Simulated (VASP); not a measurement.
# MgGeP2 (I-42d) in VASP: a series of runs, part 2 of 2

VASP 6.6.1. The steps go on from the part before.

## Step 4: Molecular dynamics, PBE+D3 (atoms moved at random, drawn with an rms of 0.15 Å)

Contents of INCAR:

```
  PREC = Normal
  ENCUT = 420
  EDIFF = 1E-5
  ISMEAR = -1
  SIGMA = 0.1
  LREAL = Auto
  LASPH = True
  NELM = 60
  ALGO = Fast
  ISIF = 2
  LWAVE = False
  LCHARG = False
  GGA = PE
  IVDW = 11
  IBRION = 0
  NSW = 40
  POTIM = 1
  TEBEG = 1000
  TEEND = 1000
  ISYM = 0
  NELMIN = 4
  RANDOM_SEED = 296960 0 0
  MDALGO = 1
  ANDERSEN_PROB = 0.0
```

Contents of KPOINTS:

```
regular mesh
0
Gamma
  2 2 3
```

Contents of POSCAR:

```
MgGeP2
1.0
   -2.8796417686      2.8796417686      5.3120331278
    2.8796417686     -2.8796417686      5.3120331278
    2.8796417686      2.8796417686     -5.3120331278
Ge P Mg
2 4 2
Direct
    0.7277870000      0.2598030000      0.5079300000
    0.9820280000      0.9951470000      0.9867710000
    0.6460800000      0.1375800000      0.0307090000
    0.1089420000      0.6255570000      0.9802260000
    0.3811400000      0.3640470000      0.4712110000
    0.8687870000      0.8866970000      0.5112710000
    0.2605950000      0.7520100000      0.5287160000
    0.4985230000      0.4967500000      0.0042240000
```

Potentials or basis: VASP PAW PBE potentials, release 64 (Ge_d, P, Mg).

Started as:

```
$ cat potpaw_PBE.64/Ge_d/POTCAR potpaw_PBE.64/P/POTCAR potpaw_PBE.64/Mg/POTCAR > POTCAR
$ mpirun -np 1 vasp_std > vasp.out
```

OUTCAR:

```text
PREC = Normal
   ENCUT = 420
   EDIFF = 1E-5
   ISMEAR = -1
   LREAL = Auto
   LASPH = True
   NELM = 60
   ISIF = 2
   GGA = PE
   IVDW = 11
   IBRION = 0
   NSW = 40
   POTIM = 1
   TEBEG = 1000
   ISYM = 0
   NELMIN = 4
 IVDW          = 11

 ion  position               nearest neighbor table
   1  0.728  0.260  0.508-   5 2.14   4 2.41   3 2.43   6 2.44
   2  0.982  0.995  0.987-   3 2.33   6 2.36   4 2.38   5 2.49
   3  0.646  0.138  0.031-   2 2.33   8 2.42   1 2.43   7 2.49
   4  0.109  0.626  0.980-   2 2.38   1 2.41   8 2.46   7 2.66
   5  0.381  0.364  0.471-   1 2.14   7 2.36   2 2.49   8 2.64
   6  0.869  0.887  0.511-   2 2.36   1 2.44   8 2.47   7 2.49
   7  0.261  0.752  0.529-   5 2.36   3 2.49   6 2.49   4 2.66
   8  0.499  0.497  0.004-   3 2.42   4 2.46   6 2.47   5 2.64

IMPORTANT INFORMATION: All symmetrisations will be switched off!
NOSYMM: (Re-)initialisation of all symmetry stuff for point group C_1.

----------------------------------------------------------------------------------------

                                     Primitive cell

  volume of cell :     176.1967

  direct lattice vectors                    reciprocal lattice vectors
    -2.879641769  2.879641769  5.312033128     0.000000000  0.173632709  0.094125919
     2.879641769 -2.879641769  5.312033128     0.173632709  0.000000000  0.094125919
     2.879641769  2.879641769 -5.312033128     0.173632709  0.173632709  0.000000000

  length of vectors
     6.693457207  6.693457207  6.693457207     0.197504446  0.197504446  0.245553731

  position of ions in fractional coordinates (direct lattice)
     0.727787000  0.259803000  0.507930000
     0.982028000  0.995147000  0.986771000
     0.646080000  0.137580000  0.030709000
     0.108942000  0.625557000  0.980226000
     0.381140000  0.364047000  0.471211000
     0.868787000  0.886697000  0.511271000
     0.260595000  0.752010000  0.528716000
     0.498523000  0.496750000  0.004224000

  ion indices of the primitive-cell ions
   primitive index   ion index
                 1           1
                 2           2
                 3           3
                 4           4
[... 101 lines left out ...]
     AMIX_MAG =   1.60;   BMIX_MAG =  1.00
  volume/ion in A,a.u.               =      22.02       148.63
  Fermi-wavevector in a.u.,A,eV,Ry     =   1.089959  2.059723 16.163857  1.188010
  Thomas-Fermi vector in A             =   2.226173
   LORBIT       =      0    0 simple, 1 ext, 2 COOP (PROOUT), +10 PAW based schemes
   GGA     = PE    functional components
   LHFCALC =     F    Hartree Fock is set to
   AEXX    =    0.0000 exact exchange contribution
   IVDW    =    11    specifies the selected vdW correction
   LEPSILON=     F    determine dielectric tensor
   LRPA    =     F    only Hartree local field effects (RPA)
 molecular dynamics for ions
 non-spin polarized calculation
 RMM-DIIS sequential band-by-band and
  energy-cutoff  :      420.00
  volume of cell :      176.20
 maximum number of plane-waves:      3489
   NGX = 23   NGY = 23   NGZ = 23

--------------------------------------- Ionic step        1  -------------------------------------------

 number of electron      51.9999973 magnetization

 Free energy of the ion-electron system (eV)
  ---------------------------------------------------
  ext. energy  EPLUGINS =         0.00000000
  ---------------------------------------------------
  free energy    TOTEN  =       -35.45915814 eV

  energy without entropy =      -35.45826244  energy(sigma->0) =      -35.45871029

------------------------ aborting loop because EDIFF is reached ----------------------------------------

 Edisp (eV)   -1.84021

 E8    (eV) :    -1.1076
[... 149 lines left out ...]
  ENERGY OF THE ELECTRON-ION-THERMOSTAT SYSTEM (eV)
  ---------------------------------------------------
% ion-electron   TOTEN  =       -37.305172  see above
  kinetic energy EKIN   =         0.911548
  kin. lattice  EKIN_LAT=         0.000000  (temperature 1007.43 K)
  nose potential ES     =         0.000000
  nose kinetic   EPS    =         0.000000
  ---------------------------------------------------
  total energy   ETOTAL =       -36.393624 eV

[... ionic steps 4 to 37 ...]

--------------------------------------- Ionic step       38  -------------------------------------------

 number of electron      51.9999994 magnetization

------------------------ aborting loop because EDIFF is reached ----------------------------------------
[... 107 lines left out ...]
--------------------------------------- Ionic step       40  -------------------------------------------

 number of electron      52.0000006 magnetization

 Free energy of the ion-electron system (eV)
  ---------------------------------------------------
  ext. energy  EPLUGINS =         0.00000000
  ---------------------------------------------------
  free energy    TOTEN  =       -35.25409891 eV

  energy without entropy =      -35.25373275  energy(sigma->0) =      -35.25391583

 E-fermi :   4.3606     XC(G=0):  -9.1071

 val. band max:        3.6439136632   @ k =   0.0000   0.0000   0.0000
 cond. band min:       5.0786271288   @ k =   0.0000   0.0000   0.0000
 fundamental gap:      1.4347134657
 Fermi energy:         4.3606055094

 k-point     1 :       0.0000    0.0000    0.0000
  band No.  band energies     occupation
      1     -20.9130      2.00000
      2     -20.8949      2.00000
      3     -20.8828      2.00000
      4     -20.8603      2.00000
      5     -20.8555      2.00000
      6     -20.8339      2.00000
[... 306 lines left out ...]
  ENERGY OF THE ELECTRON-ION-THERMOSTAT SYSTEM (eV)
  ---------------------------------------------------
% ion-electron   TOTEN  =       -37.071422  see above
  kinetic energy EKIN   =         0.678412
  kin. lattice  EKIN_LAT=         0.000000  (temperature  749.77 K)
  nose potential ES     =         0.000000
  nose kinetic   EPS    =         0.000000
  ---------------------------------------------------
  total energy   ETOTAL =       -36.393010 eV
```

CONTCAR:

```text
MgGeP2
   1.00000000000000
    -2.8796417686000000    2.8796417686000000    5.3120331278000004
     2.8796417686000000   -2.8796417686000000    5.3120331278000004
     2.8796417686000000    2.8796417686000000   -5.3120331278000004
  Ge              P               Mg
     2     4     2
Direct
     0.7614578019429776    0.2682352998546190    0.5285656855717008
     0.9906034440714734    0.9881281174471704    0.9865753427145926
     0.6824558659544110    0.1141737107028116    0.0673679483299603
     0.1012057233968264    0.6422723666308039    0.9993706433087665
     0.3224067710475519    0.3303266614449924    0.4008942886323340
     0.8349832890958807    0.9173715923239614    0.5169213707365587
     0.2336903864297184    0.8079194236659983    0.5377571193270395
     0.4806490335020910    0.4490263550686662   -0.0545861243292094

  0.25415106E-03  0.35798173E-02  0.37911210E-02
 -0.45428535E-02 -0.55792773E-03 -0.10219211E-02
  0.15601041E-03  0.44022695E-02 -0.29017671E-02
  0.13972922E-02 -0.20085507E-03 -0.41721805E-02
  0.11556226E-01  0.13771632E-02  0.27066483E-02
  0.18947959E-04 -0.38280215E-02 -0.58000722E-02
 -0.48721293E-03 -0.61394400E-02  0.36765235E-03
 -0.34312708E-02 -0.51191949E-02  0.43166744E-02

           1
   1.00000000000000
  0.10000000E+01  0.00000000E+00  0.00000000E+00  0.00000000E+00
  0.76243622E+00  0.26863627E+00  0.52923139E+00
  0.99041038E+00  0.98724314E+00  0.98568968E+00
  0.68294711E+00  0.11392767E+00  0.68159415E-01
  0.10077814E+00  0.64212227E+00  0.99957838E+00
  0.32290066E+00  0.33258797E+00  0.40313995E+00
  0.83377268E+00  0.91682895E+00  0.51625999E+00
[... 16 lines left out ...]
  0.00000000E+00  0.00000000E+00  0.00000000E+00
  0.00000000E+00  0.00000000E+00  0.00000000E+00
```

Wall time 4.2 min (1 thread of Intel Xeon 6975P-C (Granite Rapids), shared host); peak memory 0.27 GiB.

What came out:

```yaml
Dispersion_energy_per_atom: -0.227 eV
```

Caveat: the k mesh is coarse (spacing up to 0.62 Å⁻¹), so the values aren't converged.

## Step 5: Relaxation of cell and atoms, RPBE+D3

Contents of run.py:

```python
from ase.calculators.vasp import Vasp
from ase.filters import FrechetCellFilter
from ase.optimize import FIRE
from ase.spacegroup import crystal

atoms = crystal(
    ['Ge', 'P', 'Mg'],
    basis=[[0.0, 0.5, 0.25], [0.75, 0.28043686, 0.375], [0.5, 0.0, 0.25]],
    spacegroup=122,
    setting=1,
    cellpar=[5.75928354, 5.75928354, 10.62406626, 90.0, 90.0, 90.0],
    primitive_cell=True,
)
calc = Vasp(
    directory='calc',
    xc='rpbe',
    pp='PBE',
    setups='minimal',
    pp_version='54',
    prec='Accurate',
    encut=580,
    ediff=1e-07,
    ismear=0,
    sigma=0.05,
    lreal=False,
    lasph=True,
    nelm=80,
    algo='Fast',
    isif=2,
    lwave=False,
    lcharg=False,
    ivdw=11,
    kpts=[7, 7, 7],
    gamma=True,
)
atoms.calc = calc
opt = FIRE(FrechetCellFilter(atoms), trajectory='relax.traj')
converged = opt.run(fmax=0.02, steps=40)
print('converged:', converged)

print('energy (eV):', atoms.get_potential_energy())
print('free energy (eV):', atoms.get_potential_energy(force_consistent=True))
print('forces (eV/A):')
print(atoms.get_forces())
print('stress (eV/A^3, Voigt):', atoms.get_stress())
print('Fermi level (eV):', calc.get_fermi_level())
print('cell (A, degrees):', atoms.cell.cellpar())
print('volume (A^3):', atoms.get_volume())
print('scaled positions:')
print(atoms.get_scaled_positions())
```

Potentials or basis: VASP PAW PBE potentials, release 54 (P, Ge, Mg).

Started as:

```
$ python run.py
```

The log of the run:

```text
Step     Time          Energy          fmax
FIRE:    0 --:--:--      -36.584887        0.231771
FIRE:    1 --:--:--      -36.586918        0.205199
FIRE:    2 --:--:--      -36.590069        0.155145
FIRE:    3 --:--:--      -36.592937        0.087570
FIRE:    4 --:--:--      -36.594250        0.016901
converged: True
energy (eV): -36.59424973
free energy (eV): -36.59424973
forces (eV/A):
[[-0.         -0.00996538 -0.        ]
 [ 0.          0.00996538 -0.        ]
 [ 0.         -0.          0.        ]
 [ 0.         -0.         -0.        ]
 [-0.00996538 -0.         -0.        ]
 [ 0.00996538 -0.         -0.        ]
 [ 0.         -0.         -0.        ]
 [-0.         -0.          0.        ]]
stress (eV/A^3, Voigt): [ 0.0007672   0.0007672   0.00067534 -0.         -0.         -0.        ]
Fermi level (eV): 3.60100724
cell (A, degrees): [  6.69342481   6.69342481   6.69342481 129.02842485 129.02842485
  74.96484129]
volume (A^3): 176.23447509514398
scaled positions:
[[0.65206746 0.125      0.02706746]
 [0.09793254 0.625      0.97293254]
 [0.75       0.25       0.5       ]
 [0.         0.         0.        ]
 [0.875      0.90206746 0.52706746]
 [0.375      0.34793254 0.47293254]
 [0.25       0.75       0.5       ]
 [0.5        0.5        0.        ]]
```

OUTCAR:

```text
ENCUT = 580.000000
   EDIFF = 1.00e-07
   GGA = RP
   PREC = Accurate
   ISIF = 2
   ISMEAR = 0
   NELM = 80
   IVDW = 11
   LASPH = .TRUE.
   LREAL = .FALSE.
 IVDW          = 11

 ion  position               nearest neighbor table
   1  0.652  0.125  0.027-   5 2.34   6 2.34   8 2.53   7 2.53
[... 810 lines left out ...]
  energy-cutoff  :      580.00
  volume of cell :      176.23
      direct lattice vectors                 reciprocal lattice vectors
    -2.880094981  2.880094981  5.311500873     0.000000000  0.173605386  0.094135351
     2.880094981 -2.880094981  5.311500873     0.173605386  0.000000000  0.094135351
     2.880094981  2.880094981 -5.311500873     0.173605386  0.173605386  0.000000000

 POSITION                                       TOTAL-FORCE (eV/Angst)
 -----------------------------------------------------------------------------------
     -1.44005      1.59596      3.98363        -0.000000     -0.009965     -0.000000
      4.32014      1.28413     -1.32788         0.000000      0.009965     -0.000000
      1.59596      1.44005      6.63938        -0.009965     -0.000000     -0.000000
      1.28413      1.44005      1.32788         0.009965     -0.000000     -0.000000
      0.00000      2.88009      2.65575         0.000000     -0.000000      0.000000
      0.00000      0.00000      0.00000         0.000000     -0.000000     -0.000000
      2.88009      0.00000      2.65575         0.000000     -0.000000     -0.000000
      0.00000      0.00000      5.31150        -0.000000     -0.000000      0.000000
 -----------------------------------------------------------------------------------
    total drift:                               -0.000000     -0.000000     -0.000000

  FREE ENERGIE OF THE ION-ELECTRON SYSTEM (eV)
  ---------------------------------------------------
  free  energy   TOTEN  =       -36.5942497297 eV

  energy  without entropy=      -36.5942497297  energy(sigma->0) =      -36.59424973
```

INCAR:

```text
ENCUT = 580.000000
SIGMA = 0.050000
EDIFF = 1.00e-07
ALGO = Fast
GGA = RP
PREC = Accurate
ISIF = 2
ISMEAR = 0
NELM = 80
IVDW = 11
LASPH = .TRUE.
LCHARG = .FALSE.
LWAVE = .FALSE.
LREAL = .FALSE.
```

It took 17 min on 1 thread of Intel Xeon 6975P-C (Granite Rapids), shared host; peak memory 0.5 GiB.

Results:

```
Free energy                            : -36.5942 eV
Relaxed volume                         : 22.03 Å³/atom
Relaxed cell                           : a = 6.693 Å, b = 6.693 Å, c = 6.693 Å, α = 129.03°, β = 129.03°, γ = 74.96°
Space group after relaxing (to 0.05 Å) : I-42d (No. 122)
Energy gained by relaxing              : 1.2 meV/atom
Ionic steps                            : 5
Pressure after relaxing                : -0.1 GPa
Largest force after relaxing           : 0.010 eV/Å
Band gap on the k mesh                 : 1.53 eV, indirect (least direct gap 1.55 eV)
Dispersion energy per atom             : -0.355 eV
```

Forces in eV/Å, atoms in the order of the input:
```
P    0.000 -0.010  0.000
P    0.000  0.010  0.000
Ge   0.000  0.000  0.000
Ge   0.000  0.000  0.000
P   -0.010  0.000  0.000
P    0.010  0.000  0.000
Mg   0.000  0.000  0.000
Mg   0.000  0.000  0.000
```

Step by step:
```tsv
step	energy change (eV)	largest force (eV/Å)	pressure (GPa)	volume (Å³)
1	0.0000	0.2318	0.09	176.20
2	-0.0020	0.2052	0.06	176.20
3	-0.0052	0.1551	0.01	176.22
4	-0.0080	0.0876	-0.05	176.23
5	-0.0094	0.0100	-0.12	176.23
```

Final structure:
```xyz
8
Lattice="-2.8801 2.8801 5.3115 2.8801 -2.8801 5.3115 2.8801 2.8801 -5.3115" Properties=species:S:1:pos:R:3 pbc="T T T"
P    -1.4400    1.5960    3.9836
P     4.3201    1.2841   -1.3279
Ge    0.0000    2.8801    2.6558
Ge    0.0000    0.0000    0.0000
P     1.5960    1.4400    6.6394
P     1.2841    1.4400    1.3279
Mg    2.8801    0.0000    2.6558
Mg    0.0000    0.0000    5.3115
```

Caveat: the PAW data sets were made with another functional, which shifts forces and pressure a little; an odd mesh through Γ misses points on the zone boundary, where band edges often lie.

## Step 6: The reference run

An earlier run on the cell as given: functional PBE; potentials or basis VASP PAW PBE potentials, release 64 (Ge_d, P, Mg); cutoff 520 eV; k mesh 7 × 7 × 7; occupations fermi-dirac, width 0.05 eV; no spin polarisation.

- Pressure: 1.7 GPa
- Largest force: 0.154 eV/Å
- Band gap on the k mesh: 1.48 eV, direct

## Step 7: Overview

| task | level | potentials or basis | cell | k mesh | cutoff (eV) | smearing | supercell matrix | temperature | optimiser | mesh quality | gap on the mesh (eV) | pressure (GPa) | largest force (eV/Å) |
| --- | --- | --- | --- | --- | --- | --- | --- | --- | --- | --- | --- | --- | --- |
| single point | PBE | VASP PAW PBE potentials, release 64 (Ge_d, P, Mg) | as given | 7 × 7 × 7 | 520 | gaussian 0.1 eV | - | - | - | not flagged | 1.48 | 1.7 | 0.15 |
| molecular dynamics | PBE+D3 | VASP PAW PBE potentials, release 64 (Ge_d, P, Mg) | atoms moved at random, drawn with an rms of 0.15 Å | 2 × 2 × 3 | 420 | fermi-dirac 0.1 eV | [1, 0, 0, 0, 1, 0, 0, 0, 1] | 1000 | - | coarse | - | - | - |
| relaxation of cell and atoms | RPBE+D3 | VASP PAW PBE potentials, release 54 (P, Ge, Mg) | relaxed | 7 × 7 × 7 | 580 | gaussian 0.05 eV | - | - | FIRE | not flagged | 1.53 | -0.1 | 0.01 |
| single point | PBE | VASP PAW PBE potentials, release 64 (Ge_d, P, Mg) | as given | 7 × 7 × 7 | 520 | fermi-dirac 0.05 eV | - | - | - | not flagged | 1.48 | 1.7 | 0.15 |

Alike in all rows: no spin polarisation.

Caveats: some runs use coarse meshes; an odd mesh through Γ misses points on the zone boundary, where band edges often lie (some runs); the PAW data sets were made with another functional, which shifts forces and pressure a little (some runs).

Total energies depend on the potentials used, so only differences within one code and one set of settings carry meaning.
